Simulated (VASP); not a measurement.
# Ir2Pb2O7: pressure against volume scale, fitted and tested on a withheld row

System: Ir2Pb2O7, 4 Ir, 4 Pb and 14 O in the cell, space group Fd-3m. From the study “Ir2Pb2O7: structure and properties in VASP”.

Method: r2SCAN; plane waves and PAW (Ir, Pb_d, O) (VASP 6.6.1). Settings shared by all rows: PAW datasets (Ir, Pb_d, O), PAW release PBE 64, 4×4×4 k-mesh, ENCUT 520 eV, ISMEAR 0, SIGMA 0.05 eV. Spin-orbit coupling is left out, and with elements this heavy it would split and shift bands near the edges, and it can change the kind of a small gap. No search among competing phases was made, and a listed structure need not be the one stable at ambient conditions. All values are for a static lattice at zero temperature.

The table, with one value held back:

```csv
volume scale,pressure (GPa)
0.94,15.12
0.96,?
0.98,4.45
1,0.00
1.02,-3.88
1.04,-7.54
1.06,-10.68
```

Q: What pressure should the row at volume scale = 0.96 hold? Fit a suitable law to the other rows.

**Law.** The bulk modulus is B = −dP/d ln V, and it changes with volume, so the pressure is fitted as a parabola in u = ln(V/1). In symbols, P = c0 + c1 u + c2 u², with pressure in GPa.

**Fit.** Least squares on 6 rows gives c0 = 0.024528, c1 = -212.462 and c2 = 502.436.

```csv
volume scale,u,computed,fit,computed − fit
0.94,-0.061875,15.12,15.094,0.026
0.98,-0.020203,4.45,4.522,-0.072
1,0,0.00,0.025,-0.025
1.02,0.019803,-3.88,-3.986,0.106
1.04,0.039221,-7.54,-7.536,-0.004
1.06,0.058269,-10.68,-10.649,-0.031
```

At V = 1, where u = 0, the slope gives B = −dP/d ln V = 212 GPa. The fit crosses zero pressure at u = 1.2e-4, V = 1.

**Prediction.** At volume scale = 0.96, u = -0.040822, so the law predicts 9.535 GPa. The computed value is 9.53 GPa, within one unit of its last digit of the prediction. The row lies between fitted rows, so this is an interpolation. The miss is of the size of the rounding of the printed values.

Wall times in the study that this comes from, which may hold more runs than are used here (VASP, SCF, r2SCAN, Ir2Pb2O7, 22 atoms, k-mesh 4×4×4, cutoff 520 eV): 7 runs, 2.7 to 3.6 min each, on 8 MPI ranks of Intel Xeon Platinum 8488C (Sapphire Rapids), shared host.

[Lines on the potential files, build, host, timing and source positions are cut from VASP's logs without a mark.]

[Logs are printed without paths, hosts, clocks, repeated set-up lines and the standing remarks that a program may print on its own settings, such as how far it seeks lower states.]

[Hosts, paths, dates, database ids (printed as entryN), source tags and the programs' standing remarks are cut or masked in the printed files.]

[A measured line is paired with the nearest computed mode of its activity, which favours agreement.]

[In band tables of VASP the shares of atoms and orbitals are scaled to a sum of 1 inside the atoms' spheres.]
